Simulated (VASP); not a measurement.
## SrNi2As2: input slips in a relaxation and what they do

Aim: see how common mistakes in a VASP relaxation show up, on SrNi2As2. The starting structure is a computed structure from the Materials Project. The first relaxation on each setting starts from this cell expanded by 3 % in volume.

Method: Kohn-Sham DFT with plane waves and PAW; PBEsol, in VASP 6.6.1.

### Step 1. The starting structure

The structure is tetragonal, space group I4/mmm (No. 139). The conventional cell has a = 4.073 Å, b = 4.073 Å, c = 10.991 Å, α = 90.00°, β = 90.00°, γ = 90.00°. Nearest to Sr lie 10 As at 3.29 to 3.90 Å and 8 Ni at 3.42 Å. As has 4 Ni at 2.34 Å and 5 As at 3.19 to 3.69 Å and 5 Sr at 3.29 to 3.90 Å nearest. Ni has 4 As at 2.34 Å and 4 Ni at 2.88 Å and 4 Sr at 3.42 Å nearest. Farther neighbours are not listed.

Coordinates:

```cif
data_structure
_symmetry_space_group_name_H-M 'P 1'
_symmetry_Int_Tables_number 1
_cell_length_a 4.0733
_cell_length_b 4.0733
_cell_length_c 6.2046
_cell_angle_alpha 109.162
_cell_angle_beta 70.838
_cell_angle_gamma 90.000
_cell_volume 91.18
loop_
_atom_site_label
_atom_site_type_symbol
_atom_site_fract_x
_atom_site_fract_y
_atom_site_fract_z
_atom_site_occupancy
Sr1 Sr 0.00000 0.00000 0.00000 1
As2 As 0.35473 0.64527 0.29055 1
As3 As 0.64527 0.35473 0.70945 1
Ni4 Ni 0.25000 0.25000 0.50000 1
Ni5 Ni 0.75000 0.75000 0.50000 1
```

### Step 2. Reference relaxation

This run starts from the cell of an earlier relaxation, which isn't shown; the restart sets up the plane waves anew.

Input file INCAR:

```
SYSTEM = SrNi2As2
PREC = Accurate
ENCUT = 450
EDIFF = 1E-06
NELM = 100
ISMEAR = 1
SIGMA = 0.15
LREAL = .FALSE.
ALGO = Normal
GGA = PS
NBANDS = 30
ISPIN = 2
MAGMOM = 0 0 0 1 1
LASPH = .TRUE.
LMAXMIX = 4
LORBIT = 11
LWAVE = .FALSE.
LCHARG = .FALSE.
KPAR = 16
IBRION = 2
NSW = 50
ISIF = 3
EDIFFG = -0.006
```

Input file POSCAR:

```
SrNi2As2
1.0
    0.0000000000     -4.1161083355      0.0000000000
   -4.1161083355      0.0000000000      0.0000000000
    2.0580541678     -2.0580541678     -5.0710584463
Sr As Ni
1 2 2
Direct
    0.0000000000      0.0000000000      0.0000000000
    0.3620620981      0.6379379019      0.2758758038
    0.6379379019      0.3620620981      0.7241241962
    0.2500000000      0.2500000000      0.5000000000
    0.7500000000      0.7500000000      0.5000000000
```

Input file KPOINTS:

```
Automatic mesh
0
Gamma
8 8 8
0 0 0
```

The projector-augmented-wave data sets are Sr_sv, As and Ni (PBE family, release 64).

Command:

```bash
> mpirun -np 16 vasp_std
```

The program printed:

```text
[banner, memory and clock lines left out]
running   16 mpi-ranks, on    1 nodes
 distrk:  each k-point on    1 cores,   16 groups
 distr:  one band on    1 cores,    1 groups

 POSCAR found type information on POSCAR SrAsNi
 POSCAR found :  3 types and       5 ions
|                                                                             |
|           W    W    AA    RRRRR   N    N  II  N    N   GGGG   !!!           |
|           W    W   A  A   R    R  NN   N  II  NN   N  G    G  !!!           |
|           W    W  A    A  R    R  N N  N  II  N N  N  G       !!!           |
|           W WW W  AAAAAA  RRRRR   N  N N  II  N  N N  G  GGG   !            |
|           WW  WW  A    A  R   R   N   NN  II  N   NN  G    G                |
|           W    W  A    A  R    R  N    N  II  N    N   GGGG   !!!           |
|                                                                             |
|     For optimal performance we recommend to set                             |
|       NCORE = 2 up to number-of-cores-per-socket                            |
|     NCORE specifies how many cores store one orbital (NPAR=cpu/NCORE).      |
|     This setting can greatly improve the performance of VASP for DFT.       |
|     The default, NCORE=1 might be grossly inefficient on modern             |
|     multi-core architectures or massively parallel machines. Do your        |
|     Unfortunately you need to use the default for GW and RPA                |
|     calculations (for HF NCORE is supported but not extensively tested      |
|     yet).                                                                   |
|                                                                             |

|                                                                             |
|               ----> ADVICE to this user running VASP <----                  |
|                                                                             |
|     You enforced a specific xc type in the INCAR file but a different       |
|     [... a line on the potential file left out ...]
|     I HOPE YOU KNOW WHAT YOU ARE DOING!                                     |
|                                                                             |

 LDA part: xc-table for (Slater+PW92), standard interpolation
 POSCAR, INCAR and KPOINTS ok, starting setup
 FFT: planning ... GRIDC
 FFT: planning ... GRID_SOFT
 FFT: planning ... GRID
 WAVECAR not read
 entering main loop
       N       E                     dE             d eps       ncg     rms          rms(c)
DAV:   1     0.265517494471E+03    0.26552E+03   -0.16416E+04  7080   0.129E+03
DAV:   2    -0.955914201793E+01   -0.27508E+03   -0.26220E+03  7254   0.305E+02
DAV:   3    -0.297856733081E+02   -0.20227E+02   -0.19652E+02  8464   0.927E+01
DAV:   4    -0.305762310814E+02   -0.79056E+00   -0.78301E+00 11498   0.155E+01
DAV:   5    -0.305921436148E+02   -0.15913E-01   -0.15905E-01  8734   0.183E+00    0.321E+01
DAV:   6    -0.395547538714E+02   -0.89626E+01   -0.84534E+01  8852   0.124E+02    0.340E+01
DAV:   7    -0.278450559531E+02    0.11710E+02   -0.27720E+01  8806   0.837E+01    0.917E+00
DAV:   8    -0.281188795514E+02   -0.27382E+00   -0.55274E+00 10758   0.245E+01    0.794E+00
DAV:   9    -0.278355934803E+02    0.28329E+00   -0.12810E+00  9420   0.141E+01    0.271E+00
DAV:  10    -0.278545791029E+02   -0.18986E-01   -0.51276E-02  9336   0.166E+00    0.176E+00
DAV:  11    -0.278585664038E+02   -0.39873E-02   -0.61905E-03 10672   0.746E-01    0.115E+00
DAV:  12    -0.278600900236E+02   -0.15236E-02   -0.15383E-03 10962   0.376E-01    0.545E-01
DAV:  13    -0.278599691860E+02    0.12084E-03   -0.35728E-04  9942   0.194E-01    0.286E-01
DAV:  14    -0.278597424938E+02    0.22669E-03   -0.46718E-04  9682   0.284E-01    0.692E-02
DAV:  15    -0.278597417557E+02    0.73810E-06   -0.95872E-05 11070   0.634E-02    0.393E-02
DAV:  16    -0.278597422494E+02   -0.49364E-06   -0.47672E-06  8864   0.155E-02
   1 F= -.27859742E+02 E0= -.27861038E+02  d E =-.278597E+02  mag=    -0.0025
[... from here on, the cycles between the ionic steps are left out ...]
   2 F= -.27859747E+02 E0= -.27861040E+02  d E =-.435267E-05  mag=     0.0000
   3 F= -.27859509E+02 E0= -.27860792E+02  d E =0.232839E-03  mag=    -0.0000
   4 F= -.27859735E+02 E0= -.27861027E+02  d E =0.710987E-05  mag=     0.0000
   5 F= -.27859743E+02 E0= -.27861035E+02  d E =-.991458E-06  mag=     0.0000
   6 F= -.27859746E+02 E0= -.27861038E+02  d E =-.349522E-05  mag=     0.0000
   7 F= -.27859746E+02 E0= -.27861039E+02  d E =-.417234E-05  mag=     0.0000
   8 F= -.27859753E+02 E0= -.27861047E+02  d E =-.629348E-05  mag=    -0.0000
   9 F= -.27859532E+02 E0= -.27860830E+02  d E =0.214638E-03  mag=     0.0000
  10 F= -.27859742E+02 E0= -.27861038E+02  d E =0.395197E-05  mag=     0.0000
  11 F= -.27859751E+02 E0= -.27861045E+02  d E =-.461968E-05  mag=     0.0000
  12 F= -.27859752E+02 E0= -.27861046E+02  d E =-.544648E-05  mag=    -0.0000
  13 F= -.27859755E+02 E0= -.27861048E+02  d E =-.356248E-05  mag=     0.0000
  14 F= -.27859665E+02 E0= -.27860953E+02  d E =0.869915E-04  mag=     0.0000
  15 F= -.27859688E+02 E0= -.27860976E+02  d E =0.636334E-04  mag=     0.0000
  16 F= -.27859749E+02 E0= -.27861040E+02  d E =0.328207E-05  mag=     0.0000
  17 F= -.27859753E+02 E0= -.27861045E+02  d E =-.122876E-05  mag=     0.0000
  18 F= -.27859755E+02 E0= -.27861047E+02  d E =-.316791E-05  mag=     0.0000
 curvature:  -0.03 expect dE=-0.137E-05 dE for cont linesearch -0.116E-05
 ZBRENT: interpolating
 opt :   0.8256  next Energy=   -27.859756 (dE=-0.407E-05)
 bond charge predicted
       N       E                     dE             d eps       ncg     rms          rms(c)
DAV:   1    -0.278597571928E+02   -0.17655E-05   -0.12792E-05  7602   0.413E-02    0.130E-02
DAV:   2    -0.278597601882E+02   -0.29955E-05   -0.29226E-05  8116   0.800E-02    0.186E-02
DAV:   3    -0.278597555917E+02    0.45965E-05   -0.13850E-05  7448   0.573E-02    0.263E-03
DAV:   4    -0.278597554853E+02    0.10641E-06   -0.45670E-07  3612   0.397E-03
  19 F= -.27859755E+02 E0= -.27861048E+02  d E =-.361712E-05  mag=     0.0000
 curvature:  -0.02 expect dE=-0.344E-06 dE for cont linesearch -0.248E-06
 trial: gam= 0.00000 g(F)=  0.902E-06 g(S)=  0.152E-04 ort =-0.148E-04 (trialstep = 0.770E+00)
 search vector abs. value=  0.161E-04
 reached required accuracy - stopping structural energy minimisation
```

Run time: 2.7 min. Hardware: 16 MPI ranks of Intel Xeon 6975P-C (Granite Rapids), shared host; peak memory 6.3 GiB.

Lines that name or quote the potential files are left out of all logs, and their timing lines are given in words.

Parts of OUTCAR (step 2):

```text
ion  position               nearest neighbor table
   1  0.000  0.000  0.000-   3 3.23   2 3.23   2 3.23   3 3.23   3 3.23   2 3.23   3 3.23   2 3.23
                             4 3.27   5 3.27   5 3.27   4 3.27   5 3.27   4 3.27   5 3.27   4 3.27
   2  0.362  0.638  0.276-   4 2.35   5 2.35   5 2.35   4 2.35   3 2.80   1 3.23   1 3.23   1 3.23
                             1 3.23   1 3.67
   3  0.638  0.362  0.724-   4 2.35   5 2.35   5 2.35   4 2.35   2 2.80   1 3.23   1 3.23   1 3.23
                             1 3.23   1 3.67
   4  0.250  0.250  0.500-   2 2.35   3 2.35   2 2.35   3 2.35   5 2.91   5 2.91   5 2.91   5 2.91
                             1 3.27   1 3.27   1 3.27   1 3.27
   5  0.750  0.750  0.500-   2 2.35   3 2.35   2 2.35   3 2.35   4 2.91   4 2.91   4 2.91   4 2.91
                             1 3.27   1 3.27   1 3.27   1 3.27

  LATTYP: Found a body centered tetragonal cell.
 ALAT       =     4.1161083355
 C/A-ratio  =     2.4640063055

 Subroutine GETGRP returns: Found 16 space group operations
 (whereof 16 operations were pure point group operations)

The static configuration has the point symmetry D_4h.

 Found     59 irreducible k-points:

   k-points           NKPTS =     59   k-points in BZ     NKDIM =     59   number of bands    NBANDS=     30

   dimension x,y,z NGX =    28 NGY =   28 NGZ =   40
   dimension x,y,z NGXF=    56 NGYF=   56 NGZF=   80

   ENCUT  =  450.0 eV  33.07 Ry    5.75 a.u.   7.12  7.12 10.11*2*pi/ulx,y,z

   NELECT =      40.0000    total number of electrons

 k-points in reciprocal lattice and weights: Automatic mesh
   0.00000000  0.00000000  0.00000000       0.002
   0.12500000  0.00000000  0.00000000       0.016
   0.25000000  0.00000000  0.00000000       0.016
   0.37500000  0.00000000  0.00000000       0.016
   0.50000000  0.00000000  0.00000000       0.008
   0.12500000  0.12500000  0.00000000       0.008
   0.25000000  0.12500000  0.00000000       0.031
   0.37500000  0.12500000  0.00000000       0.031
   0.50000000  0.12500000  0.00000000       0.031
[...]
-0.12500000  0.12500000  0.37500000       0.008
   0.00000000  0.00000000  0.50000000       0.002

 average (electrostatic) potential at core
       1 -34.0049       2 -48.1892       3 -48.1892       4 -84.6284       5 -84.6284

 E-fermi :   6.4740

 spin component 1
 k-point     1 :       0.0000    0.0000    0.0000
  band No.  band energies     occupation
    ...
     15       4.9249      1.00000
     16       4.9956      1.00000
     17       5.1274      1.00000
     18       5.1274      1.00000
     19       5.5869      1.00000
     20       7.0276     -0.00000
     21       7.5096     -0.00000
     22       7.5096     -0.00000
     23       9.3687     -0.00000
     24       9.4208     -0.00000
    ...

 k-point     2 :       0.1250    0.0000    0.0000
  band No.  band energies     occupation
    ...
     15       4.9227      1.00000
     16       4.9312      1.00000
     17       5.0295      1.00000
     18       5.0481      1.00000
     19       5.7464      1.00000
     20       6.5188      0.25960
     21       7.3496     -0.00000
     22       7.9570     -0.00000
     23       9.3023     -0.00000
     24       9.9754      0.00000
    ...

 k-point     3 :       0.2500    0.0000    0.0000
  band No.  band energies     occupation
    ...
     16       4.8399      1.00000
     17       4.8433      1.00000
     18       5.0400      1.00000
     19       6.0765      1.00058
     20       6.1887      1.01083
     21       7.1131     -0.00000
     22       8.5289     -0.00000
     23       9.0786     -0.00000
     24      10.2609      0.00000
     25      11.4278      0.00000
    ...

 k-point     4 :       0.3750    0.0000    0.0000
  band No.  band energies     occupation
    ...
     16       4.6131      1.00000
     17       4.7761      1.00000
     18       5.0867      1.00000
     19       6.2838      1.03519
     20       6.3821      0.92554
     21       7.2079     -0.00000
     22       8.2320     -0.00000
     23       9.2240     -0.00000
     24       9.4810      0.00000
     25      10.5272      0.00000
    ...

 k-point     5 :       0.5000    0.0000    0.0000
  band No.  band energies     occupation
    ...
     15       4.4173      1.00000
     16       4.4663      1.00000
     17       4.7564      1.00000
     18       5.0976      1.00000
     19       6.2960      1.03522
     20       6.9519     -0.00003
     21       7.3748     -0.00000
     22       7.4354     -0.00000
     23       8.9887     -0.00000
     24       9.7634      0.00000
    ...

 k-point     6 :       0.1250    0.1250    0.0000
  band No.  band energies     occupation
    ...
     16       4.8992      1.00000
     17       4.9284      1.00000
     18       5.0331      1.00000
     19       5.7436      1.00000
     20       6.3603      0.97863
     21       6.7859     -0.00613
     22       8.7175     -0.00000
     23       9.4958      0.00000
     24      10.0966      0.00000
     25      10.4621      0.00000
    ...

  Total        0.0268746      0.0268746      0.0114029      0.0000000      0.0000000     -0.0000000
  in kB        0.5015095      0.5015095      0.2127908      0.0000000      0.0000000     -0.0000000
  external PRESSURE =       0.4052700 kB  Pullay stress =       0.0000000 kB

  energy-cutoff  :      450.00
  volume of cell :       85.86
      direct lattice vectors                 reciprocal lattice vectors
     0.000000000 -4.116033762  0.000000000    -0.000000000 -0.242952332  0.098662919
    -4.116033762  0.000000000 -0.000000000    -0.242952332 -0.000000000 -0.098662919
     2.058016881 -2.058016881 -5.067760052     0.000000000 -0.000000000 -0.197325838

 POSITION                                       TOTAL-FORCE (eV/Angst)
 -----------------------------------------------------------------------------------
     -0.00000     -0.00000     -0.00000         0.000000     -0.000000      0.000000
     -2.05802     -2.05802     -1.39810        -0.000000      0.000000      0.003058
      0.00000     -4.11603     -3.66966         0.000000     -0.000000     -0.003058
      0.00000     -2.05802     -2.53388         0.000000      0.000000      0.000000
     -2.05802     -4.11603     -2.53388        -0.000000     -0.000000     -0.000000
 -----------------------------------------------------------------------------------
    total drift:                               -0.000000     -0.000000      0.000000

  FREE ENERGIE OF THE ION-ELECTRON SYSTEM (eV)
  ---------------------------------------------------
  free  energy   TOTEN  =       -27.8597554853 eV

  energy  without entropy=      -27.8636326480  energy(sigma->0) =      -27.86104787

 reached required accuracy - stopping structural energy minimisation

 total charge
# of ion       s       p       d       tot
------------------------------------------
    1        2.011   5.756   0.284   8.050
    2        1.214   1.523   0.078   2.815
    3        1.214   1.523   0.078   2.815
    4        0.448   0.481   8.478   9.407
    5        0.448   0.481   8.478   9.407
--------------------------------------------------
tot          5.335   9.765  17.395  32.495

 magnetization (x)
# of ion       s       p       d       tot
------------------------------------------
    1       -0.000   0.000   0.000   0.000
    2        0.000  -0.000   0.000   0.000
    3        0.000  -0.000   0.000   0.000
    4        0.000  -0.000  -0.000  -0.000
    5        0.000  -0.000  -0.000  -0.000
--------------------------------------------------
tot          0.000  -0.000  -0.000  -0.000

[... 1 further part left out ...]
```

CONTCAR:

```
SrNi2As2
   1.00000000000000
     0.0000000000000000   -4.1160337618905922    0.0000000000000264
    -4.1160337618905922    0.0000000000000000   -0.0000000000000264
     2.0580168809952624   -2.0580168809952624   -5.0677600518834236
  Sr              As              Ni
     1     2     2
Direct
     0.0000000000000000    0.0000000000000000    0.0000000000000000
     0.3620588856820638    0.6379411143179363    0.2758822286358655
     0.6379411143179363    0.3620588856820638    0.7241177713641347
     0.2500000000000000    0.2500000000000000    0.5000000000000000
     0.7500000000000000    0.7500000000000000    0.5000000000000000
```

Logs of long relaxations may skip ionic steps without a mark.

The moments of the start collapse, so the state is non-magnetic; other starts or orders were not tried. The PAW data sets were made with PBE, which is usual practice but a small mismatch for other functionals. The run keeps the 16 symmetry operations of its start, so it cannot find a distortion of lower symmetry.

The reference relaxation ends at 17.171 Å³ an atom.

(Part 1 of 3 ends here.)

[Lines on the potential files, build, host, timing and source positions are cut from VASP's logs without a mark.]

[Logs are printed without paths, hosts, clocks, repeated set-up lines and the standing remarks that a program may print on its own settings, such as how far it seeks lower states.]

[Hosts, paths, dates, database ids (printed as entryN), source tags and the programs' standing remarks are cut or masked in the printed files.]
